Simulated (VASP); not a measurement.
A run of VASP 6.6.1:

File INCAR:

```
ALGO = Normal
EDIFF = 1E-6
ENCUT = 520
GGA = PS
GGA_COMPAT = False
ISIF = 2
ISMEAR = 1
KPAR = 4
LASPH = True
LCHARG = False
LMAXMIX = 4
LORBIT = 11
LREAL = False
LSORBIT = True
LWAVE = False
MAGMOM = 0 0 0 0 0 0 0 0 0 0 0 0 0 0 0 0 0 0 0 0 0
NELM = 80
PREC = Accurate
SIGMA = 0.1
```

KPOINTS

```
k-points
0
Gamma
  14 14 14
```

Contents of POSCAR:

```
Ba2IrO4                                 
1.0
   -2.0020099839      2.0020099839      6.6465595297
    2.0020099839     -2.0020099839      6.6465595297
    2.0020099839      2.0020099839     -6.6465595297
  Ba              Ir              O             
     2     1     4
Direct
     0.3547498869813904    0.3547498869813904    0.0000000000000000
     0.6452501130186097    0.6452501130186097    0.0000000000000000
     0.0000000000000000    0.0000000000000000    0.0000000000000000
     0.5000000000000000    0.0000000000000000    0.5000000000000000
     0.1547694570667452    0.1547694570667452    0.0000000000000000
     0.8452305429332547    0.8452305429332547    0.0000000000000000
     0.0000000000000000    0.5000000000000000    0.5000000000000000
```

KPOINTS_OPT

```
explicit points
298
Reciprocal
 0.0000000000  0.0000000000  0.0000000000 1
 0.0000000000  0.0000000000  0.0263157895 1
 0.0000000000  0.0000000000  0.0526315789 1
 0.0000000000  0.0000000000  0.0789473684 1
 0.0000000000  0.0000000000  0.1052631579 1
 0.0000000000  0.0000000000  0.1315789474 1
[... 290 lines left out ...]
-0.4625757700  0.5374242300 -0.0374242300 1
-0.5374242300  0.4625757700  0.0374242300 1
```

Potentials or basis: VASP PAW PBE potentials, release 64 (Ba_sv, Ir, O).

Command:

```console
$ cat potpaw_PBE.64/Ba_sv/POTCAR potpaw_PBE.64/Ir/POTCAR potpaw_PBE.64/O/POTCAR > POTCAR
$ mpirun -np 4 vasp_ncl > vasp.out
```

Hardware: 4 MPI ranks on Intel(R) Xeon(R) Platinum 8488C (Sapphire Rapids) (shared host).

Question: Estimate the wall time of this run.

Answer: It took 82 min on 4 MPI ranks on Intel(R) Xeon(R) Platinum 8488C (Sapphire Rapids) (shared host), peak memory 3.7 GiB a rank. Counts: scf iterations 37, k points 244.
